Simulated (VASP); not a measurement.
# Rb3Pt (Pm-3m) in VASP: single point with PBE

Aim: the single point of Rb3Pt with PBE.

All numbers are computed with VASP 6.6.1; they aren't measurements. Logs are shortened: lines on timing, memory, paths and dates and some standing lists are left out, and cuts for length are marked.

### Step 1. The cell of the first run

Symmetry: Pm-3m, No. 221, cubic system. Conventional cell: a = 5.333 Å, b = 5.333 Å, c = 5.333 Å, α = 90.00°, β = 90.00°, γ = 90.00°. Rb (site symmetry 4/mmm) has 8 Rb at 3.77 Å and 4 Pt at 3.77 Å within 5.0 Å. Within 5.0 Å of Pt (site symmetry m-3m) lie 12 Rb at 3.77 Å.

### Step 2. Single point, PBE (strained)

Contents of INCAR:

```
PREC     = Accurate       # precision mode
ENCUT    = 520            # plane-wave cutoff, eV
EDIFF    = 1E-6           # SCF threshold, eV
ISMEAR   = 0              # smearing method
SIGMA    = 0.1            # smearing width, eV
LREAL    = F              # projectors in reciprocal space
LASPH    = T              # aspherical terms in the spheres
NELM     = 100            # most SCF steps
ALGO     = Normal         # electronic algorithm
ISIF     = 2              # what is computed and relaxed
LWAVE    = F              # write WAVECAR
LCHARG   = T              # write CHGCAR
GGA      = PE             # functional
LELF     = T              # ELF
LVHAR    = T            
NBANDS   = 26             # bands
```

Contents of KPOINTS:

```
Automatic mesh
0
Gamma
  8 8 8
```

Contents of POSCAR:

```
Rb3Pt
1.0
    5.3328915057      0.0000000000      0.0000000000
    0.0000000000      5.3328915057      0.0000000000
    0.0000000000      0.0000000000      5.3328915057
Rb Pt
3 1
Direct
    0.0000000000      0.0000000000      0.5000000000
    0.0000000000      0.5000000000      0.0000000000
    0.5000000000      0.0000000000      0.0000000000
    0.5000000000      0.5000000000      0.5000000000
```

Potentials or basis: VASP PAW PBE potentials, release 64 (Rb_sv, Pt).

The run is started by

```console
> cat potpaw_PBE.64/Rb_sv/POTCAR potpaw_PBE.64/Pt/POTCAR > POTCAR
> mpirun -np 1 vasp_std > vasp.out
```

OUTCAR:

```text
PREC = Accurate
   ENCUT = 520
   EDIFF = 1E-6
   ISMEAR = 0
   LREAL = F
   LASPH = T
   NELM = 100
   ISIF = 2
   GGA = PE

 ion  position               nearest neighbor table
   1  0.000  0.000  0.500-   2 3.77   3 3.77   4 3.77   2 3.77   3 3.77   2 3.77   4 3.77   2 3.77
                             3 3.77   4 3.77   3 3.77   4 3.77
   2  0.000  0.500  0.000-   1 3.77   3 3.77   4 3.77   1 3.77   4 3.77   1 3.77   3 3.77   1 3.77
                             3 3.77   4 3.77   4 3.77   3 3.77
   3  0.500  0.000  0.000-   1 3.77   2 3.77   4 3.77   1 3.77   4 3.77   2 3.77   4 3.77   4 3.77
                             1 3.77   2 3.77   1 3.77   2 3.77
   4  0.500  0.500  0.500-   1 3.77   2 3.77   3 3.77   2 3.77   3 3.77   1 3.77   3 3.77   3 3.77
                             1 3.77   2 3.77   2 3.77   1 3.77

  LATTYP: Found a simple cubic cell.
 ALAT       =     5.3328915057

  Lattice vectors:

 A1 = (   5.3328915057,   0.0000000000,   0.0000000000)
 A2 = (   0.0000000000,   5.3328915057,   0.0000000000)
 A3 = (   0.0000000000,   0.0000000000,   5.3328915057)

Analysis of symmetry for initial positions (statically):
=====================================================================
 Subroutine PRICEL returns:
 Original cell was already a primitive cell.

 Routine SETGRP: Setting up the symmetry group for a
 simple cubic supercell.

 Subroutine GETGRP returns: Found 48 space group operations
 (whereof 48 operations were pure point group operations)
 out of a pool of 48 trial point group operations.

The static configuration has the point symmetry O_h .

Analysis of symmetry for dynamics (positions and initial velocities):
=====================================================================
 Subroutine PRICEL returns:
 Original cell was already a primitive cell.

 Routine SETGRP: Setting up the symmetry group for a
 simple cubic supercell.

 Subroutine GETGRP returns: Found 48 space group operations
 (whereof 48 operations were pure point group operations)
 out of a pool of 48 trial point group operations.

The dynamic configuration has the point symmetry O_h .

 Subroutine INISYM returns: Found 48 space group operations
 (whereof 48 operations are pure point group operations),
 and found     1 'primitive' translations

----------------------------------------------------------------------------------------

                                     Primitive cell

  volume of cell :     151.6660

  direct lattice vectors                    reciprocal lattice vectors
     5.332891506  0.000000000  0.000000000     0.187515534  0.000000000  0.000000000
     0.000000000  5.332891506  0.000000000     0.000000000  0.187515534  0.000000000
     0.000000000  0.000000000  5.332891506     0.000000000  0.000000000  0.187515534

  length of vectors
     5.332891506  5.332891506  5.332891506     0.187515534  0.187515534  0.187515534

  position of ions in fractional coordinates (direct lattice)
     0.000000000  0.000000000  0.500000000
     0.000000000  0.500000000  0.000000000
     0.500000000  0.000000000  0.000000000
     0.500000000  0.500000000  0.500000000

  ion indices of the primitive-cell ions
   primitive index   ion index
                 1           1
                 2           2
                 3           3
                 4           4

----------------------------------------------------------------------------------------

 KPOINTS: Automatic mesh

Automatic generation of k-mesh.
 Grid dimensions read from file:
 generate k-points for:    8    8    8

 Generating k-lattice:

  Cartesian coordinates                     Fractional coordinates (reciprocal lattice)
     0.023439442  0.000000000  0.000000000     0.125000000  0.000000000  0.000000000
     0.000000000  0.023439442  0.000000000     0.000000000  0.125000000  0.000000000
     0.000000000  0.000000000  0.023439442     0.000000000  0.000000000  0.125000000

  Length of vectors
     0.023439442  0.023439442  0.023439442

  Shift w.r.t. Gamma in fractional coordinates (k-lattice)
     0.000000000  0.000000000  0.000000000

 Subroutine IBZKPT returns following result:
 ===========================================

 Found     35 irreducible k-points:

 Following reciprocal coordinates:
            Coordinates               Weight
  0.000000  0.000000  0.000000      1.000000
  0.125000  0.000000  0.000000      6.000000
  0.250000  0.000000  0.000000      6.000000
  0.375000  0.000000  0.000000      6.000000
  0.500000  0.000000  0.000000      3.000000
  0.125000  0.125000  0.000000     12.000000
[... 16 lines left out ...]
  0.375000  0.375000  0.125000     24.000000
  0.500000  0.375000  0.125000     24.000000
 [... further k-points ...]
   k-points           NKPTS =     35   k-points in BZ     NKDIM =     35   number of bands    NBANDS=     26
   number of dos      NEDOS =    301   number of ions     NIONS =      4
   total plane-waves  NPLWV =  64000
   dimension x,y,z NGX =    40 NGY =   40 NGZ =   40
   dimension x,y,z NGXF=    80 NGYF=   80 NGZF=   80
   ions per type =               3   1
   NGX,Y,Z   is equivalent  to a cutoff of  12.47, 12.47, 12.47 a.u.
   NGXF,Y,Z  is equivalent  to a cutoff of  24.94, 24.94, 24.94 a.u.
 SYSTEM =  unknown system
   PREC   = accura    normal or accurate (medium, high low for compatibility)
   ISTART =      0    job   : 0-new  1-cont  2-samecut
   ICHARG =      2    charge: 1-file 2-atom 10-const
   ISPIN  =      1    spin polarized calculation?
   LNONCOLLINEAR =      F non collinear calculations
   LSORBIT =      F    spin-orbit coupling
   LASPH  =      T    aspherical Exc in radial PAW
   ENCUT  =  520.0 eV  38.22 Ry    6.18 a.u.   9.92  9.92  9.92*2*pi/ulx,y,z
   NELM   =    100;   NELMIN=  2; NELMDL= -5     # of ELM steps
   EDIFF  = 0.1E-05   stopping-criterion for ELM
   LREAL  =      F    real-space projection
   EDIFFG = 0.1E-04   stopping-criterion for IOM
   NSW    =      0    number of steps for IOM
   IBRION =     -1    ionic relax: 0-MD 1-quasi-New 2-CG
   NFREE  =      0    steps in history (QN), initial steepest desc. (CG)
   ISIF   =      2    stress and relaxation
   ISYM   =      2    0-nonsym 1-usesym 2-fastsym
   POTIM  = 0.5000    time-step for ionic-motion
   TEBEG  =    0.0;   TEEND  =   0.0 temperature during run
   PSTRESS=    0.0 pullay stress
   NELECT =      37.0000    total number of electrons
   NUPDOWN=      -1.0000    fix difference up-down
   EMIN   =  10.00;   EMAX   =-10.00  energy-range for DOS
   EFERMI =   0.00;   METHOD = LEGACY
   ISMEAR =     0;   SIGMA  =   0.10  broadening in eV -4-tet -1-fermi 0-gaus
   EFERMI_NEDOS =   21; number of points for ismear=-14 and -15
   IALGO  =     38    algorithm
   IMIX   =      4    mixing-type and parameters
     AMIX     =   0.40;   BMIX     =  1.00
     AMIX_MAG =   1.60;   BMIX_MAG =  1.00
  volume/ion in A,a.u.               =      37.92       255.87
  Fermi-wavevector in a.u.,A,eV,Ry     =   1.022930  1.933058 14.236948  1.046386
  Thomas-Fermi vector in A             =   2.156636
   LORBIT       =      0    0 simple, 1 ext, 2 COOP (PROOUT), +10 PAW based schemes
   GGA     = PE    functional components
   LHFCALC =     F    Hartree Fock is set to
   AEXX    =    0.0000 exact exchange contribution
   IVDW    =     0    specifies the selected vdW correction
   LEPSILON=     F    determine dielectric tensor
   LRPA    =     F    only Hartree local field effects (RPA)
 non-spin polarized calculation
 Gauss-broadening in eV      SIGMA  =   0.10
  energy-cutoff  :      520.00
  volume of cell :      151.67
 maximum number of plane-waves:      4116
 NGX is ok and might be reduce to    40
   NGX = 19   NGY = 19   NGZ = 19

 number of electron      37.0000003 magnetization

 Free energy of the ion-electron system (eV)
  ---------------------------------------------------
  ext. energy  EPLUGINS =         0.00000000
  ---------------------------------------------------
  free energy    TOTEN  =        -7.93663489 eV

  energy without entropy =       -7.92275915  energy(sigma->0) =       -7.92969702

 E-fermi :   2.3310     XC(G=0):  -8.0730

 val. band max:        2.3065491630   @ k =   0.2500   0.2500   0.1250
 cond. band min:       2.3452367473   @ k =   0.3750   0.2500   0.1250
 fundamental gap:      0.0386875843
 Fermi energy:         2.3309589015

 k-point     1 :       0.0000    0.0000    0.0000
  band No.  band energies     occupation
      1     -26.2030      2.00000
      2     -26.0449      2.00000
      3     -26.0449      2.00000
      4     -10.7070      2.00000
      5     -10.7070      2.00000
      6     -10.7070      2.00000
[... 18 lines left out ...]
     25       5.7955      0.00000
     26       5.7955      0.00000

 k-point     2 :       0.1250    0.0000    0.0000
  band No.  band energies     occupation
      1     -26.1977      2.00000
      2     -26.0502      2.00000
      3     -26.0448      2.00000
      4     -10.6910      2.00000
      5     -10.6910      2.00000
      6     -10.6845      2.00000
[... 18 lines left out ...]
     25       5.8965      0.00000
     26       5.8966      0.00000

 k-point     3 :       0.2500    0.0000    0.0000
  band No.  band energies     occupation
      1     -26.1829      2.00000
      2     -26.0651      2.00000
      3     -26.0446      2.00000
      4     -10.6482      2.00000
      5     -10.6482      2.00000
      6     -10.6179      2.00000
[... 18 lines left out ...]
     25       6.1317      0.00000
     26       6.1403      0.00000

 k-point     4 :       0.3750    0.0000    0.0000
  band No.  band energies     occupation
      1     -26.1628      2.00000
      2     -26.0852      2.00000
      3     -26.0444      2.00000
      4     -10.5967      2.00000
      5     -10.5967      2.00000
      6     -10.5125      2.00000
[... 18 lines left out ...]
     25       6.4181      0.00000
     26       6.4200      0.00000

 k-point     5 :       0.5000    0.0000    0.0000
  band No.  band energies     occupation
      1     -26.1503      2.00000
      2     -26.0976      2.00000
      3     -26.0443      2.00000
      4     -10.5714      2.00000
      5     -10.5714      2.00000
      6     -10.4149      2.00000
[... 18 lines left out ...]
     25       6.4844      0.00000
     26       6.5752      0.00000

 k-point     6 :       0.1250    0.1250    0.0000
  band No.  band energies     occupation
      1     -26.1925      2.00000
      2     -26.0526      2.00000
      3     -26.0475      2.00000
      4     -10.7116      2.00000
      5     -10.6748      2.00000
      6     -10.6283      2.00000
[... 427 lines left out ...]
 k-point    21 :       0.3750    0.2500    0.1250
  band No.  band energies     occupation
      1     -26.1435      2.00000
      2     -26.0858      2.00000
      3     -26.0622      2.00000
      4     -10.7887      2.00000
      5     -10.4654      2.00000
      6     -10.4052      2.00000
[... 18 lines left out ...]
     25       5.9322      0.00000
     26       6.3685      0.00000

 k-point    22 :       0.5000    0.2500    0.1250
  band No.  band energies     occupation
      1     -26.1317      2.00000
      2     -26.0971      2.00000
      3     -26.0624      2.00000
      4     -10.7853      2.00000
      5     -10.4644      2.00000
      6     -10.4121      2.00000
[... 18 lines left out ...]
     25       5.8315      0.00000
     26       6.5699      0.00000

 k-point    23 :       0.3750    0.3750    0.1250
  band No.  band energies     occupation
      1     -26.1276      2.00000
      2     -26.0892      2.00000
      3     -26.0741      2.00000
      4     -10.8303      2.00000
      5     -10.5067      2.00000
      6     -10.3860      2.00000
[... 18 lines left out ...]
     25       5.5825      0.00000
     26       6.5637      0.00000

 k-point    24 :       0.5000    0.3750    0.1250
  band No.  band energies     occupation
      1     -26.1157      2.00000
      2     -26.0968      2.00000
      3     -26.0782      2.00000
      4     -10.8433      2.00000
      5     -10.5360      2.00000
      6     -10.3563      2.00000
[... 18 lines left out ...]
     25       5.5033      0.00000
     26       6.7795      0.00000

 [... further k-points ...]

------------------------ aborting loop because EDIFF is reached ----------------------------------------

  FORCE on cell =-STRESS in cart. coord.  units (eV):
  Direction    XX          YY          ZZ          XY          YZ          ZX
  --------------------------------------------------------------------------------------
  -------------------------------------------------------------------------------------
  Total        0.8920816      0.8920816      0.8920816      0.0000000      0.0000000     -0.0000000
  in kB        9.4238184      9.4238184      9.4238184      0.0000000      0.0000000     -0.0000000
  external PRESSURE =       9.4238184 kB  Pullay stress =       0.0000000 kB

 VOLUME and BASIS-vectors are now :
 -----------------------------------------------------------------------------
  energy-cutoff  :      520.00
  volume of cell :      151.67
      direct lattice vectors                 reciprocal lattice vectors
     5.332891506  0.000000000  0.000000000     0.187515534  0.000000000  0.000000000
     0.000000000  5.332891506  0.000000000     0.000000000  0.187515534  0.000000000
     0.000000000  0.000000000  5.332891506     0.000000000  0.000000000  0.187515534

 POSITION                                       TOTAL-FORCE (eV/Angst)
 -----------------------------------------------------------------------------------
      0.00000      0.00000      2.66645         0.000000      0.000000      0.000000
      0.00000      2.66645      0.00000         0.000000      0.000000      0.000000
      2.66645      0.00000      0.00000         0.000000      0.000000      0.000000
      2.66645      2.66645      2.66645         0.000000      0.000000      0.000000
 -----------------------------------------------------------------------------------
    total drift:                               -0.000000      0.000000     -0.000000

  FREE ENERGIE OF THE ION-ELECTRON SYSTEM (eV)
  ---------------------------------------------------
  free  energy   TOTEN  =        -7.9366348943 eV

  energy  without entropy=       -7.9227591450  energy(sigma->0) =       -7.92969702
```

Run time: 60 s. Hardware: 1 thread of Intel Xeon 6975P-C (Granite Rapids), shared host; peak memory 0.31 GiB.

What came out:

| Quantity | Value |
| --- | --- |
| Free energy | -7.9366 eV |
| Pressure | 0.9 GPa |
| Band gap on the k mesh | zero (an odd number of electrons rules out a gap without spin polarisation) |

Caveat: the cell differs from its parent crystal (strained); spin-orbit coupling is left out, which moves the levels of the heavy elements.

The gap in the log of VASP goes by the Fermi energy; the results here count the filled bands.